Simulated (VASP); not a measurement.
A run of VASP 6.6.1 is set up as follows.

Contents of INCAR:

```
PREC = Accurate
ENCUT = 450
EDIFF = 1E-7
ISMEAR = 0
SIGMA = 0.02
LREAL = False
LASPH = True
NELM = 60
ALGO = Normal
ISIF = 2
LWAVE = False
LCHARG = False
GGA = PE
```

KPOINTS

```
regular mesh
0
Gamma
  3 3 2
```

Contents of POSCAR:

```
Tl2S
1.0
    4.0500000000      0.0000000000      0.0000000000
   -2.0250000000      3.5074028853      0.0000000000
    0.0000000000      0.0000000000      6.0633333333
Tl S
2 1
Direct
    0.6666666667      0.3333333333      0.2742000000
    0.3333333333      0.6666666667      0.7258000000
    0.0000000000      0.0000000000      0.0000000000
```

Potentials or basis: VASP PAW PBE potentials, release 64 (Tl_d_GW, S_GW).

Launch:

```bash
$ cat potpaw_PBE.64/Tl_d_GW/POTCAR potpaw_PBE.64/S_GW/POTCAR > POTCAR
$ mpirun -np 1 vasp_std > vasp.out
```

Task: Predict the band gap on the k mesh.

Result: 0.14 eV, indirect (least direct gap 0.18 eV).

Task: Estimate the largest force.

Result: 0.053 eV/Å.

Task: Estimate the pressure.

Result: 3.4 GPa.

Stress tensor (GPa, compression positive):
```
3.63 0.00 0.00
0.00 3.63 0.00
0.00 0.00 2.93
```

Caveat: the k mesh is coarse (spacing up to 0.60 Å⁻¹), so the values aren't converged; spin-orbit coupling is left out, which as a rule narrows the gap of such compounds by several tenths of an eV; an odd mesh through Γ misses points on the zone boundary, where band edges often lie.

Run time: the PBE single point behind this (3 atoms in its input) took 12 s (wall time) on one MPI rank of Intel Xeon 6975P-C (Granite Rapids). The host was shared, so the time is rough.
